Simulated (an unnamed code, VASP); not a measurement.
# Ti5Si3 (P6_3/mcm) in two plane-wave programs, part 2 of 2

Aim: how closely do two programs agree when they are given the same cell, functional and k mesh? The cell is taken from a series of runs on this material, whose earlier steps may have relaxed, scaled, displaced or heated it; both programs get it as it stands.

VASP 6.6.1 and the unnamed code.

So far: The structure; the unnamed code: relaxation of cell and atoms, PBE.

### 3. VASP: relaxation of cell and atoms, PBE

Level of this step: PBE; plane waves and PAW (Ti_sv, Si) (VASP).

The same cell, functional, mesh and smearing now go to VASP, with its own data sets.

Lines of VASP's logs that name or quote its potential files are left out.

Input file INCAR:

```
SYSTEM = Ti5Si3
PREC = Accurate
ENCUT = 500
EDIFF = 1E-07
NELM = 120
ISMEAR = -1
SIGMA = 0.05
LREAL = .FALSE.
ALGO = Normal
GGA = PE
NBANDS = 89
LASPH = .TRUE.
LORBIT = 11
LWAVE = .FALSE.
LCHARG = .FALSE.
ISIF = 3
IBRION = 2
NSW = 80
EDIFFG = -0.005
GGA_COMPAT = .FALSE.
NELMIN = 4
KPAR = 4
```

Input file POSCAR:

```
Ti5Si3
1.0
    7.4470760000      0.0000000000      0.0000000000
   -3.7235380000      6.4493570000      0.0000000000
    0.0000000000      0.0000000000      5.1150210000
Ti Si
10 6
Direct
    0.3333333075      0.6666666150      0.0000000000
    0.6666666925      0.3333333850      0.5000000978
    0.6666666925      0.3333333850      0.0000000000
    0.3333333075      0.6666666150      0.5000000978
    0.2503250940      0.0000000000      0.2499999511
    0.2503251020      0.2503251099      0.7500000489
    0.9999999145      0.7496747350      0.7500000489
    0.0000000079      0.2503251099      0.2499999511
    0.7496748205      0.7496747350      0.2499999511
    0.7496747717      0.0000000000      0.7500000489
    0.6078401778      0.0000000000      0.2499999511
    0.6078402316      0.6078402855      0.7500000489
    0.9999999462      0.3921597145      0.7500000489
    0.0000000538      0.6078402855      0.2499999511
    0.3921597684      0.3921597145      0.2499999511
    0.3921596879      0.0000000000      0.7500000489
```

Input file KPOINTS:

```
Automatic mesh
0
Gamma
6 6 8
0 0 0
```

The projector-augmented-wave data sets are Ti_sv and Si (PBE family, release 64).

Launch:

```bash
$ mpirun -np 4 vasp_std
```

Numbers of over 12 decimals in the logs are rounded to 6 here.

What it wrote:

```text
[banner, memory and clock lines left out]
running    4 mpi-ranks, on    1 nodes
 distrk:  each k-point on    1 cores,    4 groups
 distr:  one band on    1 cores,    1 groups

 POSCAR found type information on POSCAR TiSi
 POSCAR found :  2 types and      16 ions
 LDA part: xc-table for (Slater+PW92), standard interpolation
 POSCAR, INCAR and KPOINTS ok, starting setup
 FFT: planning ... GRIDC
 FFT: planning ... GRID_SOFT
 FFT: planning ... GRID
 WAVECAR not read
 entering main loop
       N       E                     dE             d eps       ncg     rms          rms(c)
DAV:   1     0.197842615236E+04    0.19784E+04   -0.67098E+04  6390   0.185E+03
DAV:   2     0.158333977717E+03   -0.18201E+04   -0.17722E+04  6230   0.594E+02
DAV:   3    -0.103337963586E+03   -0.26167E+03   -0.25078E+03  9207   0.197E+02
DAV:   4    -0.140200316552E+03   -0.36862E+02   -0.36413E+02  9252   0.632E+01
DAV:   5    -0.143422526856E+03   -0.32222E+01   -0.32170E+01  9636   0.162E+01    0.363E+01
DAV:   6    -0.125636601785E+03    0.17786E+02   -0.14972E+02  8706   0.519E+01    0.159E+01
DAV:   7    -0.129002221205E+03   -0.33656E+01   -0.79488E+01  8981   0.313E+01    0.196E+01
DAV:   8    -0.123216875304E+03    0.57853E+01   -0.32889E+01  8540   0.189E+01    0.615E+00
DAV:   9    -0.123277597187E+03   -0.60722E-01   -0.42534E+00  8884   0.698E+00    0.303E+00
DAV:  10    -0.123257403646E+03    0.20194E-01   -0.54344E-01  8604   0.327E+00    0.137E+00
DAV:  11    -0.123272000015E+03   -0.14596E-01   -0.82005E-02  8396   0.119E+00    0.448E-01
DAV:  12    -0.123269940823E+03    0.20592E-02   -0.24234E-02  8473   0.620E-01    0.213E-01
DAV:  13    -0.123270256522E+03   -0.31570E-03   -0.13450E-03  8196   0.185E-01    0.787E-02
DAV:  14    -0.123270210839E+03    0.45683E-04   -0.32550E-04  9013   0.779E-02    0.285E-02
DAV:  15    -0.123270198266E+03    0.12574E-04   -0.14277E-04  8636   0.525E-02    0.964E-03
DAV:  16    -0.123270196628E+03    0.16378E-05   -0.10575E-05  8690   0.155E-02    0.470E-03
DAV:  17    -0.123270197475E+03   -0.84682E-06   -0.13985E-06  8028   0.506E-03    0.226E-03
DAV:  18    -0.123270197317E+03    0.15791E-06   -0.45086E-07  6140   0.331E-03    0.604E-04
DAV:  19    -0.123270197282E+03    0.34859E-07   -0.42546E-08  4164   0.127E-03
   1 F= -.12327020E+03 E0= -.12323440E+03  d E =-.123270E+03
[...]
2 F= -.12326896E+03 E0= -.12323206E+03  d E =0.123308E-02
[...]
3 F= -.12327898E+03 E0= -.12324266E+03  d E =-.878583E-02
[...]
4 F= -.12327898E+03 E0= -.12324267E+03  d E =-.878305E-02
[...]
5 F= -.12327903E+03 E0= -.12324266E+03  d E =-.537602E-04
 trial-energy change:   -0.000054  1 .order   -0.000052   -0.000083   -0.000022
 step:   1.1586(harm=  1.2111)  dis= 0.00072  next Energy=  -123.279037 (dE=-0.570E-04)
 bond charge predicted
       N       E                     dE             d eps       ncg     rms          rms(c)
DAV:   1    -0.123279040781E+03   -0.66653E-05   -0.47494E-04  6506   0.154E-01    0.199E-02
DAV:   2    -0.123279047312E+03   -0.65308E-05   -0.11601E-04  8768   0.575E-02    0.223E-02
DAV:   3    -0.123279040236E+03    0.70763E-05   -0.39905E-05  8719   0.344E-02    0.979E-03
DAV:   4    -0.123279038273E+03    0.19626E-05   -0.64001E-06  7811   0.144E-02    0.160E-03
DAV:   5    -0.123279038275E+03   -0.21464E-08   -0.10360E-06  7661   0.469E-03    0.107E-03
DAV:   6    -0.123279038208E+03    0.67073E-07   -0.49200E-08  4267   0.133E-03
   6 F= -.12327904E+03 E0= -.12324264E+03  d E =-.578715E-04
 curvature:  -0.58 expect dE=-0.123E-04 dE for cont linesearch -0.897E-07
 trial: gam= 0.09093 g(F)=  0.626E-05 g(S)=  0.149E-04 ort = 0.375E-05 (trialstep = 0.947E+00)
 search vector abs. value=  0.226E-04
 reached required accuracy - stopping structural energy minimisation
```

From OUTCAR (step 3):

```text
ion  position               nearest neighbor table
   1  0.333  0.667  0.000-   4 2.56   4 2.56  12 2.63  14 2.63  13 2.63  15 2.63  11 2.63  16 2.63

  LATTYP: Found a hexagonal cell.
 ALAT       =     7.4470760000
 C/A-ratio  =     0.6868495769

 Subroutine GETGRP returns: Found 24 space group operations
 (whereof 12 operations were pure point group operations)

The static configuration has the point symmetry D_3d.
 The point group associated with its full space group is D_6h.

 Found     35 irreducible k-points:

   k-points           NKPTS =     35   k-points in BZ     NKDIM =     35   number of bands    NBANDS=     89

   dimension x,y,z NGX =    54 NGY =   54 NGZ =   40
   dimension x,y,z NGXF=   108 NGYF=  108 NGZF=   80

   ENCUT  =  500.0 eV  36.75 Ry    6.06 a.u.  13.58 13.58  9.33*2*pi/ulx,y,z

   NELECT =     144.0000    total number of electrons

 k-points in reciprocal lattice and weights: Automatic mesh
   0.00000000  0.00000000  0.00000000       0.003
   0.16666667 -0.00000000  0.00000000       0.021
   0.33333333 -0.00000000  0.00000000       0.021
   0.50000000 -0.00000000  0.00000000       0.010
   0.16666667  0.16666667  0.00000000       0.021
   0.33333333  0.16666667  0.00000000       0.042
   0.33333333  0.33333333  0.00000000       0.007
   0.00000000  0.00000000  0.12500000       0.007
   0.16666667 -0.00000000  0.12500000       0.042
[...]
0.33333333  0.16666667  0.50000000       0.042
   0.33333333  0.33333333  0.50000000       0.007

 average (electrostatic) potential at core
       1 -71.2174       2 -71.2174       3 -71.2174       4 -71.2174       5 -71.8590
       6 -71.8590       7 -71.8590       8 -71.8590       9 -71.8590      10 -71.8590
      11 -79.5283      12 -79.5283      13 -79.5283      14 -79.5283      15 -79.5283
      16 -79.5283

 E-fermi :   9.0928

 k-point     1 :       0.0000    0.0000    0.0000
  band No.  band energies     occupation
    ...
     68       8.1093      2.00000
     69       8.1721      2.00000
     70       8.5035      1.99998
     71       8.5035      1.99998
     72       8.6393      1.99977
     73       9.3157      0.02291
     74       9.3157      0.02291
     75       9.5875      0.00010
     76       9.5875      0.00010
     77       9.6447      0.00003
    ...

 k-point     2 :       0.1667   -0.0000    0.0000
  band No.  band energies     occupation
    ...
     68       8.1817      2.00000
     69       8.2473      2.00000
     70       8.3449      2.00000
     71       8.5353      1.99997
     72       8.6186      1.99985
     73       9.2497      0.08313
     74       9.3950      0.00473
     75       9.5383      0.00027
     76       9.6184      0.00005
     77       9.6432      0.00003
    ...

 k-point     3 :       0.3333   -0.0000    0.0000
  band No.  band energies     occupation
    ...
     69       8.2971      2.00000
     70       8.4553      1.99999
     71       8.5784      1.99993
     72       8.6828      1.99945
     73       9.0174      1.63727
     74       9.3827      0.00605
     75       9.5236      0.00036
     76       9.6473      0.00003
     77       9.6847      0.00001
     78       9.7889      0.00000
    ...

  Total        0.0496960      0.0496960      0.0006492      0.0000000      0.0000000      0.0000000
  in kB        0.3213409      0.3213409      0.0041978      0.0000000      0.0000000      0.0000000
  external PRESSURE =       0.2156265 kB  Pullay stress =       0.0000000 kB

  energy-cutoff  :      500.00
  volume of cell :      247.78
      direct lattice vectors                 reciprocal lattice vectors
     7.468149344 -0.000000000 -0.000000000     0.133901982  0.077308345 -0.000000000
    -3.734074672  6.467607051  0.000000000     0.000000000  0.154616691  0.000000000
     0.000000000 -0.000000000  5.129905621     0.000000000  0.000000000  0.194935360

 POSITION                                       TOTAL-FORCE (eV/Angst)
 -----------------------------------------------------------------------------------
      0.00000      4.31174      0.00000        -0.000000      0.000000     -0.000000
      3.73407      2.15587      2.56495        -0.000000     -0.000000     -0.000000
      3.73407      2.15587     -0.00000        -0.000000     -0.000000     -0.000000
      0.00000      4.31174      2.56495        -0.000000     -0.000000     -0.000000
      1.86833     -0.00000      1.28248         0.000824     -0.000000     -0.000000
      0.93416      1.61802      3.84743         0.000412      0.000714     -0.000000
      4.66824      4.84959      3.84743         0.000412     -0.000714     -0.000000
     -0.93416      1.61802      1.28248        -0.000412      0.000714      0.000000
      2.79991      4.84959      1.28248        -0.000412     -0.000714      0.000000
      5.59982     -0.00000      3.84743        -0.000824     -0.000000      0.000000
      4.54052     -0.00000      1.28248         0.004575      0.000000      0.000000
      2.27026      3.93220      3.84743         0.002288      0.003962     -0.000000
      6.00433      2.53540      3.84743         0.002288     -0.003962     -0.000000
     -2.27026      3.93220      1.28248        -0.002288      0.003962     -0.000000
      1.46382      2.53540      1.28248        -0.002288     -0.003962     -0.000000
      2.92763     -0.00000      3.84743        -0.004575      0.000000      0.000000
 -----------------------------------------------------------------------------------
    total drift:                                0.000040      0.003888      0.000058

  FREE ENERGIE OF THE ION-ELECTRON SYSTEM (eV)
  ---------------------------------------------------
  free  energy   TOTEN  =      -123.2790382082 eV

  energy  without entropy=     -123.2062424375  energy(sigma->0) =     -123.24264032

 reached required accuracy - stopping structural energy minimisation

 total charge
# of ion       s       p       d       tot
------------------------------------------
    1        2.206   6.173   2.027  10.406
    2        2.206   6.173   2.027  10.406
    3        2.206   6.173   2.027  10.406
    4        2.206   6.173   2.027  10.406
    5        2.179   6.138   1.870  10.187
    6        2.179   6.138   1.870  10.187
    7        2.179   6.138   1.870  10.187
    8        2.179   6.138   1.870  10.187
    9        2.179   6.138   1.870  10.187
   10        2.179   6.138   1.870  10.187
   11        0.759   0.960   0.000   1.720
   12        0.759   0.960   0.000   1.720
   13        0.759   0.960   0.000   1.720
   14        0.759   0.960   0.000   1.720
   15        0.759   0.960   0.000   1.720
   16        0.759   0.960   0.000   1.720
--------------------------------------------------
tot         26.457  67.280  19.327 113.064

[... 3 further parts left out ...]
```

CONTCAR:

```
Ti5Si3
   1.00000000000000
     7.4681493441004010   -0.0000000000000000   -0.0000000000000000
    -3.7340746720502005    6.4676070513343724    0.0000000000000000
     0.0000000000000000   -0.0000000000000000    5.1299056211860616
  Ti              Si
    10     6
Direct
     0.3333333074999985    0.6666666149999969    0.0000000000000000
     0.6666666925000015    0.3333333850000031    0.5000000977999974
     0.6666666925000015    0.3333333850000031    0.0000000000000000
     0.3333333074999985    0.6666666149999969    0.5000000977999974
     0.2501729576085748    0.0000000000000000    0.2499999511000013
     0.2501729656085755    0.2501729735085744    0.7500000488999987
     0.9999999145000018    0.7498268713914217    0.7500000488999987
     0.0000000078999989    0.2501729735085744    0.2499999511000013
     0.7498269568914199    0.7498268713914217    0.2499999511000013
     0.7498269080914229    0.0000000000000000    0.7500000488999987
     0.6079840220199555    0.0000000000000000    0.2499999511000013
     0.6079840758199564    0.6079841297199591    0.7500000488999987
     0.9999999461999991    0.3920158702800410    0.7500000488999987
     0.0000000538000009    0.6079841297199591    0.2499999511000013
     0.3920159241800437    0.3920158702800410    0.2499999511000013
     0.3920158436800424    0.0000000000000000    0.7500000488999987
```

The run keeps the 24 symmetry operations of its start, so it cannot find a distortion of lower symmetry.

### 4. Differences

Known differences besides the potentials themselves: the cutoff is 420 eV in the unnamed code and 500 eV in VASP; the unnamed code adds a Pulay correction to the stress that steers its cell, VASP none. Total energies have different zeros and are not compared.

The two programs side by side:

```csv
quantity,unnamed code,VASP,difference
volume (Å³),247.96,247.78,+0.07 %
"edge a after relaxation, in the typed setting (Å)",7.470,7.468,+0.02 %
"edge c after relaxation, in the typed setting (Å)",5.131,5.130,+0.03 %
```

### 5. Outcome

```json
{
 "difference in volume (relaxation of cell and atoms, PBE)": "0.071 %"
}
```

In words: The difference in volume is 0.071 % (relaxation of cell and atoms, PBE), within the 1.2 % picked in this series as the mark of a large difference, as far as the stopping tolerances let one tell. Such differences can come from data sets, numerical settings and the points named under the comparisons, not from the functional's error against experiment.

[Lines on the potential files, build, host, timing and source positions are cut from VASP's logs without a mark.]

[Logs are printed without paths, hosts, clocks, repeated set-up lines and the standing remarks that a program may print on its own settings, such as how far it seeks lower states.]

[Hosts, paths, dates, database ids (printed as entryN), source tags and the programs' standing remarks are cut or masked in the printed files.]

[VASP runs that did not converge can be left out without a line of their own.]
